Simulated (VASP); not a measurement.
# CsGeBr3 (P4mm) in VASP: further runs

The runs below take CsGeBr3 through single point, with PBEsol.

All numbers are computed with VASP 6.6.1; they aren't measurements. Logs are shortened: lines on timing, memory, paths and dates and some standing lists are left out, and cuts for length are marked.

## 1. The cell of the first run

The structure is tetragonal, space group P4mm (No. 99). Conventional cell: a = 5.533 Å, b = 5.533 Å, c = 5.533 Å, α = 90.00°, β = 90.00°, γ = 90.00°. Cs (site symmetry 4mm) has 12 Br at 3.58 to 4.28 Å and 8 Ge at 4.79 Å within 4.8 Å. Within 3.0 Å of Ge (site symmetry 4mm) lie 5 Br at 2.27 to 2.81 Å. Br (site symmetry 2mm) has 2 Ge at 2.81 Å and 2 Cs at 3.58 Å within 3.7 Å. Br (site symmetry 4mm) has 1 Ge at 2.27 Å within 3.0 Å.

## 2. Single point, PBEsol (all Br atoms moved -0.500 Å, as atom 3 along Cartesian [0 1 0])

The input, INCAR:

```
SYSTEM = CsGeBr3
PREC     = Accurate       ! precision mode
ENCUT    = 520            ! plane-wave cutoff, eV
EDIFF    = 1E-6           ! SCF threshold, eV
ISMEAR   = 0              ! smearing method
SIGMA    = 0.05           ! smearing width, eV
LREAL    = .False.        ! projectors in reciprocal space
LASPH    = .True.         ! aspherical terms in the spheres
NELM     = 80             ! most SCF steps
ALGO     = Normal         ! electronic algorithm
ISIF     = 2              ! what is computed and relaxed
LWAVE    = .False.        ! write WAVECAR
LCHARG   = .False.        ! write CHGCAR
GGA      = PS             ! functional
NBANDS   = 30             ! bands
```

The input, KPOINTS:

```
Automatic mesh
0
Gamma
  6 6 6
  0 0 0
```

The input, POSCAR:

```
CsGeBr3
1.0
    5.5333271400      0.0000000000      0.0000000000
    0.0000000000      5.5333271400      0.0000000000
    0.0000000000      0.0000000000      5.5333271400
Cs Ge Br
1 1 3
Direct
    0.0000000000      0.0000000000      0.0000000000
    0.5000000000      0.5000000000      0.5000000000
    0.5000000000      0.4096384531      0.0000000000
    0.5000000000     -0.0903615469      0.5000000000
    0.0000000000      0.4096384531      0.5000000000
```

Potentials or basis: VASP PAW PBE potentials, release 64 (Cs_sv, Ge_d, Br).

Run with:

```console
$ cat potpaw_PBE.64/Cs_sv/POTCAR potpaw_PBE.64/Ge_d/POTCAR potpaw_PBE.64/Br/POTCAR > POTCAR
$ mpirun -np 1 vasp_std > vasp.out
```

OUTCAR:

```text
SYSTEM = CsGeBr3
   PREC = Accurate
   ENCUT = 520
   EDIFF = 1E-6
   ISMEAR = 0
   LREAL = .False.
   LASPH = .True.
   NELM = 80
   ISIF = 2
   GGA = PS

 ion  position               nearest neighbor table
   1  0.000  0.000  0.000-
   2  0.500  0.500  0.500-   4 2.27   3 2.81   5 2.81   3 2.81   5 2.81
   3  0.500  0.410  0.000-   2 2.81   2 2.81
   4  0.500  0.910  0.500-   2 2.27
   5  0.000  0.410  0.500-   2 2.81   2 2.81

  LATTYP: Found a simple cubic cell.
 ALAT       =     5.5333271400

  Lattice vectors:

 A1 = (   5.5333271400,   0.0000000000,   0.0000000000)
 A2 = (   0.0000000000,   5.5333271400,   0.0000000000)
 A3 = (   0.0000000000,   0.0000000000,   5.5333271400)

Analysis of symmetry for initial positions (statically):
=====================================================================
 Subroutine PRICEL returns:
 Original cell was already a primitive cell.

 Routine SETGRP: Setting up the symmetry group for a
 simple cubic supercell.

 Subroutine GETGRP returns: Found  8 space group operations
 (whereof  8 operations were pure point group operations)
 out of a pool of 48 trial point group operations.

The static configuration has the point symmetry C_4v.

Analysis of symmetry for dynamics (positions and initial velocities):
=====================================================================
 Subroutine PRICEL returns:
 Original cell was already a primitive cell.

 Routine SETGRP: Setting up the symmetry group for a
 simple cubic supercell.

 Subroutine GETGRP returns: Found  8 space group operations
 (whereof  8 operations were pure point group operations)
 out of a pool of 48 trial point group operations.

The dynamic configuration has the point symmetry C_4v.

 Subroutine INISYM returns: Found  8 space group operations
 (whereof  8 operations are pure point group operations),
 and found     1 'primitive' translations

----------------------------------------------------------------------------------------

                                     Primitive cell

  volume of cell :     169.4178

  direct lattice vectors                    reciprocal lattice vectors
     5.533327140  0.000000000  0.000000000     0.180723094  0.000000000  0.000000000
     0.000000000  5.533327140  0.000000000     0.000000000  0.180723094  0.000000000
     0.000000000  0.000000000  5.533327140     0.000000000  0.000000000  0.180723094

  length of vectors
     5.533327140  5.533327140  5.533327140     0.180723094  0.180723094  0.180723094

  position of ions in fractional coordinates (direct lattice)
     0.000000000  0.000000000  0.000000000
     0.500000000  0.500000000  0.500000000
     0.500000000  0.409638453  0.000000000
     0.500000000  0.909638453  0.500000000
     0.000000000  0.409638453  0.500000000

  ion indices of the primitive-cell ions
   primitive index   ion index
                 1           1
                 2           2
                 3           3
                 4           4
                 5           5

----------------------------------------------------------------------------------------

 KPOINTS: Automatic mesh

Automatic generation of k-mesh.
 Grid dimensions read from file:
 generate k-points for:    6    6    6

 Generating k-lattice:

  Cartesian coordinates                     Fractional coordinates (reciprocal lattice)
     0.030120516  0.000000000  0.000000000     0.166666667  0.000000000  0.000000000
     0.000000000  0.030120516  0.000000000     0.000000000  0.166666667  0.000000000
     0.000000000  0.000000000  0.030120516     0.000000000  0.000000000  0.166666667

  Length of vectors
     0.030120516  0.030120516  0.030120516

  Shift w.r.t. Gamma in fractional coordinates (k-lattice)
     0.000000000  0.000000000  0.000000000

 Subroutine IBZKPT returns following result:
 ===========================================

 Found     40 irreducible k-points:

 Following reciprocal coordinates:
            Coordinates               Weight
  0.000000  0.000000  0.000000      1.000000
  0.166667  0.000000  0.000000      4.000000
  0.000000  0.166667  0.000000      2.000000
  0.333333  0.000000  0.000000      4.000000
  0.000000  0.333333  0.000000      2.000000
  0.500000  0.000000  0.000000      2.000000
[... 16 lines left out ...]
  0.166667  0.166667  0.166667      8.000000
  0.333333  0.166667  0.166667     16.000000
 [... further k-points ...]
   k-points           NKPTS =     40   k-points in BZ     NKDIM =     40   number of bands    NBANDS=     30
   number of dos      NEDOS =    301   number of ions     NIONS =      5
   total plane-waves  NPLWV =  74088
   dimension x,y,z NGX =    42 NGY =   42 NGZ =   42
   dimension x,y,z NGXF=    84 NGYF=   84 NGZF=   84
   ions per type =               1   1   3
   NGX,Y,Z   is equivalent  to a cutoff of  12.62, 12.62, 12.62 a.u.
   NGXF,Y,Z  is equivalent  to a cutoff of  25.24, 25.24, 25.24 a.u.
 SYSTEM =  CsGeBr3
   PREC   = accura    normal or accurate (medium, high low for compatibility)
   ISTART =      0    job   : 0-new  1-cont  2-samecut
   ICHARG =      2    charge: 1-file 2-atom 10-const
   ISPIN  =      1    spin polarized calculation?
   LNONCOLLINEAR =      F non collinear calculations
   LSORBIT =      F    spin-orbit coupling
   LASPH  =      T    aspherical Exc in radial PAW
   ENCUT  =  520.0 eV  38.22 Ry    6.18 a.u.  10.29 10.29 10.29*2*pi/ulx,y,z
   NELM   =     80;   NELMIN=  2; NELMDL= -5     # of ELM steps
   EDIFF  = 0.1E-05   stopping-criterion for ELM
   LREAL  =      F    real-space projection
   EDIFFG = 0.1E-04   stopping-criterion for IOM
   NSW    =      0    number of steps for IOM
   IBRION =     -1    ionic relax: 0-MD 1-quasi-New 2-CG
   NFREE  =      0    steps in history (QN), initial steepest desc. (CG)
   ISIF   =      2    stress and relaxation
   ISYM   =      2    0-nonsym 1-usesym 2-fastsym
   POTIM  = 0.5000    time-step for ionic-motion
   TEBEG  =    0.0;   TEEND  =   0.0 temperature during run
   PSTRESS=    0.0 pullay stress
   NELECT =      44.0000    total number of electrons
   NUPDOWN=      -1.0000    fix difference up-down
   EMIN   =  10.00;   EMAX   =-10.00  energy-range for DOS
   EFERMI =   0.00;   METHOD = LEGACY
   ISMEAR =     0;   SIGMA  =   0.05  broadening in eV -4-tet -1-fermi 0-gaus
   EFERMI_NEDOS =   21; number of points for ismear=-14 and -15
   IALGO  =     38    algorithm
   IMIX   =      4    mixing-type and parameters
     AMIX     =   0.40;   BMIX     =  1.00
     AMIX_MAG =   1.60;   BMIX_MAG =  1.00
  volume/ion in A,a.u.               =      33.88       228.66
  Fermi-wavevector in a.u.,A,eV,Ry     =   1.044494  1.973808 14.843523  1.090968
  Thomas-Fermi vector in A             =   2.179249
   LORBIT       =      0    0 simple, 1 ext, 2 COOP (PROOUT), +10 PAW based schemes
   GGA     = PS    functional components
   LHFCALC =     F    Hartree Fock is set to
   AEXX    =    0.0000 exact exchange contribution
   IVDW    =     0    specifies the selected vdW correction
   LEPSILON=     F    determine dielectric tensor
   LRPA    =     F    only Hartree local field effects (RPA)
 non-spin polarized calculation
 Gauss-broadening in eV      SIGMA  =   0.05
  energy-cutoff  :      520.00
  volume of cell :      169.42
 maximum number of plane-waves:      4632
 NGX is ok and might be reduce to    42
   NGX = 21   NGY = 21   NGZ = 21

 number of electron      44.0000009 magnetization

 Free energy of the ion-electron system (eV)
  ---------------------------------------------------
  ext. energy  EPLUGINS =         0.00000000
  ---------------------------------------------------
  free energy    TOTEN  =       -16.70776344 eV

  energy without entropy =      -16.70776344  energy(sigma->0) =      -16.70776344

 E-fermi :   2.2008     XC(G=0):  -8.3934

 val. band max:        1.9943418217   @ k =   0.5000   0.5000   0.5000
 cond. band min:       2.8105804979   @ k =   0.5000   0.5000   0.5000
 fundamental gap:      0.8162386762
 Fermi energy:         2.2008323820

 k-point     1 :       0.0000    0.0000    0.0000
  band No.  band energies     occupation
      1     -23.0335      2.00000
      2     -23.0256      2.00000
      3     -23.0182      2.00000
      4     -22.9894      2.00000
      5     -22.9894      2.00000
      6     -19.5437      2.00000
[... 22 lines left out ...]
     29       7.7071      0.00000
     30       7.7071      0.00000

 k-point     2 :       0.1667    0.0000    0.0000
  band No.  band energies     occupation
      1     -23.0334      2.00000
      2     -23.0254      2.00000
      3     -23.0182      2.00000
      4     -22.9894      2.00000
      5     -22.9894      2.00000
      6     -19.5426      2.00000
[... 22 lines left out ...]
     29       7.5445      0.00000
     30       7.6185      0.00000

 k-point     3 :       0.0000    0.1667    0.0000
  band No.  band energies     occupation
      1     -23.0331      2.00000
      2     -23.0256      2.00000
      3     -23.0182      2.00000
      4     -22.9894      2.00000
      5     -22.9894      2.00000
      6     -19.5429      2.00000
[... 22 lines left out ...]
     29       7.1586      0.00000
     30       7.7966      0.00000

 k-point     4 :       0.3333    0.0000    0.0000
  band No.  band energies     occupation
      1     -23.0333      2.00000
      2     -23.0250      2.00000
      3     -23.0182      2.00000
      4     -22.9895      2.00000
      5     -22.9894      2.00000
      6     -19.5404      2.00000
[... 22 lines left out ...]
     29       7.5557      0.00000
     30       7.7711      0.00000

 k-point     5 :       0.0000    0.3333    0.0000
  band No.  band energies     occupation
      1     -23.0323      2.00000
      2     -23.0256      2.00000
      3     -23.0182      2.00000
      4     -22.9895      2.00000
      5     -22.9895      2.00000
      6     -19.5411      2.00000
[... 22 lines left out ...]
     29       6.5859      0.00000
     30       8.1366      0.00000
[... 526 lines left out ...]
     29       7.8693      0.00000
     30       7.9622      0.00000

 k-point    22 :       0.5000    0.0000    0.5000
  band No.  band energies     occupation
      1     -23.0330      2.00000
      2     -23.0240      2.00000
      3     -23.0183      2.00000
      4     -22.9895      2.00000
      5     -22.9895      2.00000
      6     -19.5356      2.00000
[... 22 lines left out ...]
     29       7.7366      0.00000
     30       7.7366      0.00000

 k-point    23 :       0.1667    0.1667    0.1667
  band No.  band energies     occupation
      1     -23.0330      2.00000
      2     -23.0252      2.00000
      3     -23.0182      2.00000
      4     -22.9894      2.00000
      5     -22.9894      2.00000
      6     -19.5408      2.00000
[... 22 lines left out ...]
     29       7.1377      0.00000
     30       7.6412      0.00000

 k-point    24 :       0.3333    0.1667    0.1667
  band No.  band energies     occupation
      1     -23.0329      2.00000
      2     -23.0248      2.00000
      3     -23.0182      2.00000
      4     -22.9895      2.00000
      5     -22.9894      2.00000
      6     -19.5387      2.00000
[... 22 lines left out ...]
     29       7.2978      0.00000
     30       7.8750      0.00000

 [... further k-points ...]

------------------------ aborting loop because EDIFF is reached ----------------------------------------

  FORCE on cell =-STRESS in cart. coord.  units (eV):
  Direction    XX          YY          ZZ          XY          YZ          ZX
  --------------------------------------------------------------------------------------
  -------------------------------------------------------------------------------------
  Total        0.1608857      4.6686256      0.1608857      0.0000000      0.0000000      0.0000000
  in kB        1.5214896     44.1510046      1.5214896      0.0000000      0.0000000      0.0000000
  external PRESSURE =      15.7313280 kB  Pullay stress =       0.0000000 kB

 VOLUME and BASIS-vectors are now :
 -----------------------------------------------------------------------------
  energy-cutoff  :      520.00
  volume of cell :      169.42
      direct lattice vectors                 reciprocal lattice vectors
     5.533327140  0.000000000  0.000000000     0.180723094  0.000000000  0.000000000
     0.000000000  5.533327140  0.000000000     0.000000000  0.180723094  0.000000000
     0.000000000  0.000000000  5.533327140     0.000000000  0.000000000  0.180723094

 POSITION                                       TOTAL-FORCE (eV/Angst)
 -----------------------------------------------------------------------------------
      0.00000      0.00000      0.00000         0.000000     -0.213991      0.000000
      2.76666      2.76666      2.76666         0.000000     -2.305245      0.000000
      2.76666      2.26666      0.00000        -0.000000      0.290040      0.000000
      2.76666      5.03333      2.76666         0.000000      1.939155     -0.000000
      0.00000      2.26666      2.76666         0.000000      0.290040      0.000000
 -----------------------------------------------------------------------------------
    total drift:                                0.000000      0.000063     -0.000005

  FREE ENERGIE OF THE ION-ELECTRON SYSTEM (eV)
  ---------------------------------------------------
  free  energy   TOTEN  =       -16.7077634399 eV

  energy  without entropy=      -16.7077634399  energy(sigma->0) =      -16.70776344
```

It took 77 s on 1 thread of Intel Xeon 6975P-C (Granite Rapids), shared host; peak memory 0.37 GiB.

Results:

| Property | Result |
| --- | --- |
| Free energy | -16.7078 eV |
| Pressure | 1.6 GPa |
| Largest force | 2.305 eV/Å |
| Band gap on the k mesh | 0.82 eV |

Forces in eV/Å, atoms in the order of the input:
```
Cs   0.000 -0.214  0.000
Ge   0.000 -2.305  0.000
Br   0.000  0.290  0.000
Br   0.000  1.939  0.000
Br   0.000  0.290  0.000
```

Stress tensor (GPa, compression positive):
```
0.15 0.00 0.00
0.00 4.42 0.00
0.00 0.00 0.15
```

Levels at points of the mesh, in eV from the valence-band top:
```tsv
k point	band 20	band 21	band 22	band 23	band 24	band 25
(0.00, 0.00, 0.00)	-2.59	-2.35	-2.35	2.71	3.40	3.40
(0.50, 0.00, 0.00)	-2.79	-2.70	-1.34	1.82	3.56	4.26
(0.00, 0.50, 0.00)	-2.50	-2.50	-2.41	2.67	4.25	4.25
(0.50, 0.50, 0.00)	-2.87	-2.26	-0.80	1.26	2.26	4.07
(0.50, 0.00, 0.50)	-2.69	-1.97	-0.40	1.43	1.43	5.01
(0.50, 0.50, 0.50)	-2.25	-1.95	0.00	0.82	0.82	1.85
```

Caveat: the cell differs from its parent crystal (all Br atoms moved -0.500 Å, as atom 3 along Cartesian [0 1 0]); the PAW data sets were made with another functional, which shifts forces and pressure a little; spin-orbit coupling is left out, which moves the levels of the heavy elements.

## 3. Single point, PBEsol (all Br atoms moved +0.375 Å, as atom 3 along Cartesian [0 1 0])

The input, INCAR:

```
SYSTEM = CsGeBr3
ALGO = Normal
EDIFF = 1E-7
ENCUT = 520
GGA = PS
ISIF = 2
ISMEAR = 0
LASPH = .True.
LCHARG = .False.
LREAL = .False.
LWAVE = .False.
NBANDS = 30
NELM = 60
PREC = Accurate
SIGMA = 0.05
```

The input, KPOINTS:

```
k-points
0
Gamma
  6 6 6
  0 0 0
```

The input, POSCAR:

```
CsGeBr3
1.0
    5.5333271400      0.0000000000      0.0000000000
    0.0000000000      5.5333271400      0.0000000000
    0.0000000000      0.0000000000      5.5333271400
Cs Ge Br
1 1 3
Direct
    0.0000000000      0.0000000000      0.0000000000
    0.5000000000      0.5000000000      0.5000000000
    0.5000000000      0.5677711602      0.0000000000
    0.5000000000      0.0677711602      0.5000000000
    0.0000000000      0.5677711602      0.5000000000
```

Potentials or basis: VASP PAW PBE potentials, release 64 (Cs_sv, Ge_d, Br).

Run with:

```console
$ cat potpaw_PBE.64/Cs_sv/POTCAR potpaw_PBE.64/Ge_d/POTCAR potpaw_PBE.64/Br/POTCAR > POTCAR
$ mpirun -np 1 vasp_std > vasp.out
```

Run time: 87 s. Hardware: 1 thread of Intel Xeon 6975P-C (Granite Rapids), shared host; peak memory 0.37 GiB.

The run converged. Its results:

```yaml
Free_energy: -16.9228 eV
Pressure: 0.4 GPa
Largest_force: 0.901 eV/Å
Band_gap_on_the_k_mesh: 0.70 eV
```

Forces in eV/Å, atoms in the order of the input:
```
Cs   0.000  0.151  0.000
Ge   0.000  0.901  0.000
Br   0.000 -0.189  0.000
Br   0.000 -0.673  0.000
Br   0.000 -0.189  0.000
```

Stress tensor (GPa, compression positive):
```
-0.24  0.00  0.00
 0.00  1.82  0.00
 0.00  0.00 -0.24
```

Levels at points of the mesh, in eV from the valence-band top:
| k point | band 20 | band 21 | band 22 | band 23 | band 24 | band 25 |
| --- | --- | --- | --- | --- | --- | --- |
| (0.00, 0.00, 0.00) | -2.49 | -2.36 | -2.36 | 2.80 | 3.58 | 3.66 |
| (0.50, 0.00, 0.00) | -2.80 | -2.65 | -1.50 | 1.68 | 3.96 | 4.38 |
| (0.00, 0.50, 0.00) | -2.52 | -2.52 | -2.24 | 2.20 | 4.49 | 4.50 |
| (0.50, 0.50, 0.00) | -2.88 | -2.14 | -0.86 | 1.19 | 1.79 | 4.27 |
| (0.50, 0.00, 0.50) | -2.76 | -1.95 | -0.58 | 1.28 | 1.28 | 5.00 |
| (0.50, 0.50, 0.50) | -2.13 | -1.93 | 0.00 | 0.70 | 0.70 | 1.35 |

Caveat: the cell differs from its parent crystal (all Br atoms moved +0.375 Å, as atom 3 along Cartesian [0 1 0]); the PAW data sets were made with another functional, which shifts forces and pressure a little; spin-orbit coupling is left out, which moves the levels of the heavy elements. A k mesh can miss the band edges.

[end of part 1 of 2]
